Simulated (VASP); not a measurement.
# HfOs (P4/mmm) in VASP: a series of runs

HfOs is run at these levels: r2SCAN; tasks: single point.

Everything below comes from runs of VASP 6.6.1. Logs are shortened: lines on timing, memory, paths and dates and some standing lists are left out, and cuts for length are marked.

## Step 1: The cell of the first run

It takes space group P4/mmm (No. 123, tetragonal). The conventional cell has a = 3.239 Å, b = 3.239 Å, c = 3.142 Å, α = 90.00°, β = 90.00°, γ = 90.00°. Hf (site symmetry 4/mmm) has 8 Os at 2.78 Å and 6 Hf at 3.14 to 3.24 Å within 3.7 Å. Within 3.7 Å of Os (site symmetry 4/mmm) lie 8 Hf at 2.78 Å and 6 Os at 3.14 to 3.24 Å.

## Step 2: Single point, r2SCAN (strain +0.000 along x and y, -0.030 along z)

File POSCAR:

```
HfOs
1.0
    3.2390000000      0.0000000000      0.0000000000
    0.0000000000      3.2390000000      0.0000000000
    0.0000000000      0.0000000000      3.1418300000
Hf Os
1 1
Direct
    0.0000000000      0.0000000000      0.0000000000
    0.5000000000      0.5000000000      0.5000000000
```

File INCAR.step1:

```
  PREC = Accurate
  ENCUT = 520
  ISMEAR = 0
  SIGMA = 0.15
  LREAL = False
  LASPH = True
  NELM = 60
  NBANDS = 16
  GGA = PE
  ALGO = Normal
  EDIFF = 1E-4
  LWAVE = True
  LCHARG = False
```

File INCAR.step2:

```
  PREC = Accurate
  ENCUT = 520
  EDIFF = 1E-6
  ISMEAR = 0
  SIGMA = 0.15
  LREAL = False
  LASPH = True
  NELM = 60
  ALGO = Normal
  ISIF = 2
  LWAVE = False
  LCHARG = False
  METAGGA = R2SCAN
  LMIXTAU = True
  NBANDS = 16
  ISTART = 1
```

File KPOINTS:

```
Automatic mesh
0
Gamma
  14 14 14
```

Potentials or basis: VASP PAW PBE potentials, release 64 (Hf_pv, Os).

The run is started by

```console
$ cat potpaw_PBE.64/Hf_pv/POTCAR potpaw_PBE.64/Os/POTCAR > POTCAR
$ cp INCAR.step1 INCAR
$ mpirun -np 1 vasp_std > vasp.out
$ cp INCAR.step2 INCAR
$ mpirun -np 1 vasp_std > vasp.out
```

OUTCAR:

```text
PREC = Accurate
   ENCUT = 520
   EDIFF = 1E-6
   ISMEAR = 0
   LREAL = False
   LASPH = True
   NELM = 60
   ISIF = 2
   METAGGA = R2SCAN
   ISTART = 1

 ion  position               nearest neighbor table
   1  0.000  0.000  0.000-   2 2.78   2 2.78   2 2.78   2 2.78   2 2.78   2 2.78   2 2.78   2 2.78

   2  0.500  0.500  0.500-   1 2.78   1 2.78   1 2.78   1 2.78   1 2.78   1 2.78   1 2.78   1 2.78

  LATTYP: Found a simple tetragonal cell.
 ALAT       =     3.2390000000
 C/A-ratio  =     0.9700000000

  Lattice vectors:

 A1 = (   3.2390000000,   0.0000000000,   0.0000000000)
 A2 = (   0.0000000000,   3.2390000000,   0.0000000000)
 A3 = (   0.0000000000,   0.0000000000,   3.1418300000)

Analysis of symmetry for initial positions (statically):
=====================================================================
 Subroutine PRICEL returns:
 Original cell was already a primitive cell.

 Routine SETGRP: Setting up the symmetry group for a
 simple tetragonal supercell.

 Subroutine GETGRP returns: Found 16 space group operations
 (whereof 16 operations were pure point group operations)
 out of a pool of 16 trial point group operations.

The static configuration has the point symmetry D_4h.

Analysis of symmetry for dynamics (positions and initial velocities):
=====================================================================
 Subroutine PRICEL returns:
 Original cell was already a primitive cell.

 Routine SETGRP: Setting up the symmetry group for a
 simple tetragonal supercell.

 Subroutine GETGRP returns: Found 16 space group operations
 (whereof 16 operations were pure point group operations)
 out of a pool of 16 trial point group operations.

The dynamic configuration has the point symmetry D_4h.

 Subroutine INISYM returns: Found 16 space group operations
 (whereof 16 operations are pure point group operations),
 and found     1 'primitive' translations

----------------------------------------------------------------------------------------

                                     Primitive cell

  volume of cell :      32.9613

  direct lattice vectors                    reciprocal lattice vectors
     3.239000000  0.000000000  0.000000000     0.308737265  0.000000000  0.000000000
     0.000000000  3.239000000  0.000000000     0.000000000  0.308737265  0.000000000
     0.000000000  0.000000000  3.141830000     0.000000000  0.000000000  0.318285840

  length of vectors
     3.239000000  3.239000000  3.141830000     0.308737265  0.308737265  0.318285840

  position of ions in fractional coordinates (direct lattice)
     0.000000000  0.000000000  0.000000000
     0.500000000  0.500000000  0.500000000

  ion indices of the primitive-cell ions
   primitive index   ion index
                 1           1
                 2           2

----------------------------------------------------------------------------------------

 KPOINTS: Automatic mesh

Automatic generation of k-mesh.
 Grid dimensions read from file:
 generate k-points for:   14   14   14

 Generating k-lattice:

  Cartesian coordinates                     Fractional coordinates (reciprocal lattice)
     0.022052662  0.000000000  0.000000000     0.071428571  0.000000000  0.000000000
     0.000000000  0.022052662  0.000000000     0.000000000  0.071428571  0.000000000
     0.000000000  0.000000000  0.022734703     0.000000000  0.000000000  0.071428571

  Length of vectors
     0.022052662  0.022052662  0.022734703

  Shift w.r.t. Gamma in fractional coordinates (k-lattice)
     0.000000000  0.000000000  0.000000000

 Subroutine IBZKPT returns following result:
 ===========================================

 Found    288 irreducible k-points:

 Following reciprocal coordinates:
            Coordinates               Weight
  0.000000  0.000000  0.000000      1.000000
  0.071429  0.000000  0.000000      4.000000
  0.142857  0.000000  0.000000      4.000000
  0.214286  0.000000  0.000000      4.000000
  0.285714  0.000000  0.000000      4.000000
  0.357143  0.000000  0.000000      4.000000
[... 16 lines left out ...]
  0.285714  0.214286  0.000000      8.000000
  0.357143  0.214286  0.000000      8.000000
 [... further k-points ...]
   k-points           NKPTS =    288   k-points in BZ     NKDIM =    288   number of bands    NBANDS=     16
   number of dos      NEDOS =    301   number of ions     NIONS =      2
   total plane-waves  NPLWV =  13824
   dimension x,y,z NGX =    24 NGY =   24 NGZ =   24
   dimension x,y,z NGXF=    48 NGYF=   48 NGZF=   48
   ions per type =               1   1
   NGX,Y,Z   is equivalent  to a cutoff of  12.32, 12.32, 12.70 a.u.
   NGXF,Y,Z  is equivalent  to a cutoff of  24.64, 24.64, 25.40 a.u.
 SYSTEM =  unknown system
   PREC   = accura    normal or accurate (medium, high low for compatibility)
   ISTART =      1    job   : 0-new  1-cont  2-samecut
   ICHARG =      0    charge: 1-file 2-atom 10-const
   ISPIN  =      1    spin polarized calculation?
   LNONCOLLINEAR =      F non collinear calculations
   LSORBIT =      F    spin-orbit coupling
   LASPH  =      T    aspherical Exc in radial PAW
   ENCUT  =  520.0 eV  38.22 Ry    6.18 a.u.   6.02  6.02  5.84*2*pi/ulx,y,z
   NELM   =     60;   NELMIN=  2; NELMDL=  0     # of ELM steps
   EDIFF  = 0.1E-05   stopping-criterion for ELM
   LREAL  =      F    real-space projection
   EDIFFG = 0.1E-04   stopping-criterion for IOM
   NSW    =      0    number of steps for IOM
   IBRION =     -1    ionic relax: 0-MD 1-quasi-New 2-CG
   NFREE  =      0    steps in history (QN), initial steepest desc. (CG)
   ISIF   =      2    stress and relaxation
   ISYM   =      2    0-nonsym 1-usesym 2-fastsym
   POTIM  = 0.5000    time-step for ionic-motion
   TEBEG  =    0.0;   TEEND  =   0.0 temperature during run
   PSTRESS=    0.0 pullay stress
   NELECT =      18.0000    total number of electrons
   NUPDOWN=      -1.0000    fix difference up-down
   EMIN   =  10.00;   EMAX   =-10.00  energy-range for DOS
   EFERMI =   0.00;   METHOD = LEGACY
   ISMEAR =     0;   SIGMA  =   0.15  broadening in eV -4-tet -1-fermi 0-gaus
   EFERMI_NEDOS =   21; number of points for ismear=-14 and -15
   IALGO  =     38    algorithm
   IMIX   =      4    mixing-type and parameters
     AMIX     =   0.40;   BMIX     =  1.00
     AMIX_MAG =   1.60;   BMIX_MAG =  1.00
  volume/ion in A,a.u.               =      16.48       111.22
  Fermi-wavevector in a.u.,A,eV,Ry     =   1.338127  2.528694 24.362388  1.790585
  Thomas-Fermi vector in A             =   2.466622
   LORBIT       =      0    0 simple, 1 ext, 2 COOP (PROOUT), +10 PAW based schemes
   METAGGA = R2SCAN    functional components
   LHFCALC =     F    Hartree Fock is set to
   AEXX    =    0.0000 exact exchange contribution
   IVDW    =     0    specifies the selected vdW correction
   LEPSILON=     F    determine dielectric tensor
   LRPA    =     F    only Hartree local field effects (RPA)
 non-spin polarized calculation
 Gauss-broadening in eV      SIGMA  =   0.15
  energy-cutoff  :      520.00
  volume of cell :       32.96
 maximum number of plane-waves:       906
   NGX = 13   NGY = 13   NGZ = 11

 number of electron      18.0000001 magnetization

 Free energy of the ion-electron system (eV)
  ---------------------------------------------------
  ext. energy  EPLUGINS =         0.00000000
  ---------------------------------------------------
  free energy    TOTEN  =       -99.78353173 eV

  energy without entropy =      -99.78129573  energy(sigma->0) =      -99.78241373

 E-fermi :   7.2632     XC(G=0): -14.0216

 val. band max:        7.2284784688   @ k =   0.3571   0.0000   0.5000
 cond. band min:       7.2679717613   @ k =   0.5000   0.1429   0.4286
 fundamental gap:      0.0394932926
 Fermi energy:         7.2631572817

 k-point     1 :       0.0000    0.0000    0.0000
  band No.  band energies     occupation
      1     -24.1620      2.00000
      2     -24.1620      2.00000
      3     -24.1252      2.00000
      4      -2.3216      2.00000
      5       1.5394      2.00000
      6       1.6321      2.00000
[... 8 lines left out ...]
     15      15.6164      0.00000
     16      15.6164      0.00000

 k-point     2 :       0.0714    0.0000    0.0000
  band No.  band energies     occupation
      1     -24.1839      2.00000
      2     -24.1614      2.00000
      3     -24.1245      2.00000
      4      -2.1974      2.00000
      5       1.6218      2.00000
      6       1.6980      2.00000
[... 8 lines left out ...]
     15      15.2214      0.00000
     16      16.5313      0.00000

 k-point     3 :       0.1429    0.0000    0.0000
  band No.  band energies     occupation
      1     -24.2448      2.00000
      2     -24.1598      2.00000
      3     -24.1226      2.00000
      4      -1.8329      2.00000
      5       1.8265      2.00000
      6       1.9186      2.00000
[... 8 lines left out ...]
     15      14.3174      0.00000
     16      18.0764      0.00000

 k-point     4 :       0.2143    0.0000    0.0000
  band No.  band energies     occupation
      1     -24.3315      2.00000
      2     -24.1575      2.00000
      3     -24.1197      2.00000
      4      -1.2525      2.00000
      5       2.1118      2.00000
      6       2.2714      2.00000
[... 8 lines left out ...]
     15      13.4446      0.00000
     16      19.3968      0.00000
[... 324 lines left out ...]
 k-point    22 :       0.2143    0.2143    0.0000
  band No.  band energies     occupation
      1     -24.3334      2.00000
      2     -24.2935      2.00000
      3     -24.1098      2.00000
      4      -0.4111      2.00000
      5       2.4195      2.00000
      6       3.0135      2.00000
[... 8 lines left out ...]
     15      15.1587      0.00000
     16      17.9620      0.00000

 k-point    23 :       0.2857    0.2143    0.0000
  band No.  band energies     occupation
      1     -24.4047      2.00000
      2     -24.2994      2.00000
      3     -24.1041      2.00000
      4       0.1425      2.00000
      5       2.5066      2.00000
      6       3.4838      2.00000
[... 8 lines left out ...]
     15      14.6223      0.00000
     16      18.6407      0.00000

 k-point    24 :       0.3571    0.2143    0.0000
  band No.  band energies     occupation
      1     -24.4797      2.00000
      2     -24.2926      2.00000
      3     -24.0990      2.00000
      4       0.7334      2.00000
      5       2.4778      2.00000
      6       3.8403      2.00000
[... 8 lines left out ...]
     15      14.1093      0.00000
     16      19.3896      0.00000

 [... further k-points ...]

------------------------ aborting loop because EDIFF is reached ----------------------------------------

  FORCE on cell =-STRESS in cart. coord.  units (eV):
  Direction    XX          YY          ZZ          XY          YZ          ZX
  --------------------------------------------------------------------------------------
  -------------------------------------------------------------------------------------
  Total        0.9031136      0.9031136      3.1241060      0.0000000     -0.0000000      0.0000000
  in kB       43.8983704     43.8983704    151.8559339      0.0000000     -0.0000000      0.0000000
  external PRESSURE =      79.8842249 kB  Pullay stress =       0.0000000 kB

 VOLUME and BASIS-vectors are now :
 -----------------------------------------------------------------------------
  energy-cutoff  :      520.00
  volume of cell :       32.96
      direct lattice vectors                 reciprocal lattice vectors
     3.239000000  0.000000000  0.000000000     0.308737265  0.000000000  0.000000000
     0.000000000  3.239000000  0.000000000     0.000000000  0.308737265  0.000000000
     0.000000000  0.000000000  3.141830000     0.000000000  0.000000000  0.318285840

 POSITION                                       TOTAL-FORCE (eV/Angst)
 -----------------------------------------------------------------------------------
      0.00000      0.00000      0.00000         0.000000      0.000000      0.000000
      1.61950      1.61950      1.57092         0.000000      0.000000      0.000000
 -----------------------------------------------------------------------------------
    total drift:                                0.000000      0.000000     -0.000000

  FREE ENERGIE OF THE ION-ELECTRON SYSTEM (eV)
  ---------------------------------------------------
  free  energy   TOTEN  =       -99.7835317302 eV

  energy  without entropy=      -99.7812957337  energy(sigma->0) =      -99.78241373
```

It took 1.7 min on 1 thread of Intel Xeon 6975P-C (Granite Rapids), shared host; peak memory 0.28 GiB.

Results:

- Free energy: -99.7835 eV
- Pressure: 8.0 GPa
- Band gap on the k mesh: zero (bands 9 and 10 overlap by 1.70 eV)

Stress tensor (GPa, compression positive):
```
 4.39  0.00  0.00
 0.00  4.39  0.00
 0.00  0.00 15.19
```

Caveat: the cell differs from its parent crystal (strain +0.000 along x and y, -0.030 along z); the stress differs along the axes, from 4 to 15 GPa; the PAW data sets were made with another functional, which shifts forces and pressure a little; spin-orbit coupling is left out, which moves the levels of the heavy elements.

## Step 3: Single point, r2SCAN (strain -0.015 along x and y, +0.000 along z)

File POSCAR:

```
HfOs
1.0
    3.1904150000      0.0000000000      0.0000000000
    0.0000000000      3.1904150000      0.0000000000
    0.0000000000      0.0000000000      3.2390000000
Hf Os
1 1
Direct
    0.0000000000      0.0000000000      0.0000000000
    0.5000000000      0.5000000000      0.5000000000
```

File INCAR.step1:

```
PREC = Accurate
ENCUT = 520
ISMEAR = 0
SIGMA = 0.15
LREAL = F
LASPH = T
NELM = 100
NBANDS = 16
GGA = PE
ALGO = Normal
EDIFF = 1E-4
LWAVE = T
LCHARG = F
```

File INCAR.step2:

```
PREC = Accurate
ENCUT = 520
EDIFF = 1E-6
ISMEAR = 0
SIGMA = 0.15
LREAL = F
LASPH = T
NELM = 100
ALGO = Normal
ISIF = 2
LWAVE = F
LCHARG = F
METAGGA = R2SCAN
LMIXTAU = T
NBANDS = 16
ISTART = 1
```

File KPOINTS:

```
regular mesh
0
Gamma
  14 14 14
```

Potentials or basis: VASP PAW PBE potentials, release 64 (Hf_pv, Os).

The run is started by

```console
$ cat potpaw_PBE.64/Hf_pv/POTCAR potpaw_PBE.64/Os/POTCAR > POTCAR
$ cp INCAR.step1 INCAR
$ mpirun -np 1 vasp_std > vasp.out
$ cp INCAR.step2 INCAR
$ mpirun -np 1 vasp_std > vasp.out
```

Wall time 1.7 min (1 thread of Intel Xeon 6975P-C (Granite Rapids), shared host); peak memory 0.28 GiB.

Results (log left out):

```yaml
Free_energy: -99.8009 eV
Pressure: 7.9 GPa
Band_gap_on_the_k_mesh: zero (bands 9 and 10 overlap by 1.75 eV)
```

Stress tensor (GPa, compression positive):
```
9.59 0.00 0.00
0.00 9.59 0.00
0.00 0.00 4.44
```

Levels at points of the mesh, in eV from the Fermi level:
```tsv
k point	band 6	band 7	band 8	band 9	band 10	band 11	band 12	band 13
(0.00, 0.00, 0.00)	-5.65	-1.78	-1.78	-1.61	2.80	3.06	6.57	6.60
(0.50, 0.00, 0.00)	-3.77	-2.07	-1.95	-0.85	-0.81	1.39	1.49	1.60
(0.50, 0.50, 0.00)	-3.78	-3.78	0.89	0.93	0.93	1.13	3.87	6.79
(0.00, 0.00, 0.50)	-3.81	-1.93	-1.93	-0.94	-0.72	1.17	1.66	1.66
(0.50, 0.00, 0.50)	-3.59	-3.59	0.68	0.81	0.81	1.00	3.56	6.65
(0.50, 0.50, 0.50)	-3.51	-2.27	-2.14	-2.14	0.85	1.00	4.83	6.85
```

Caveat: the cell differs from its parent crystal (strain -0.015 along x and y, +0.000 along z); the stress differs along the axes, from 4 to 10 GPa; the PAW data sets were made with another functional, which shifts forces and pressure a little; spin-orbit coupling is left out, which moves the levels of the heavy elements.

(Part 1 of 2 ends here.)

The gap in the log of VASP goes by the Fermi energy; the results here count the filled bands.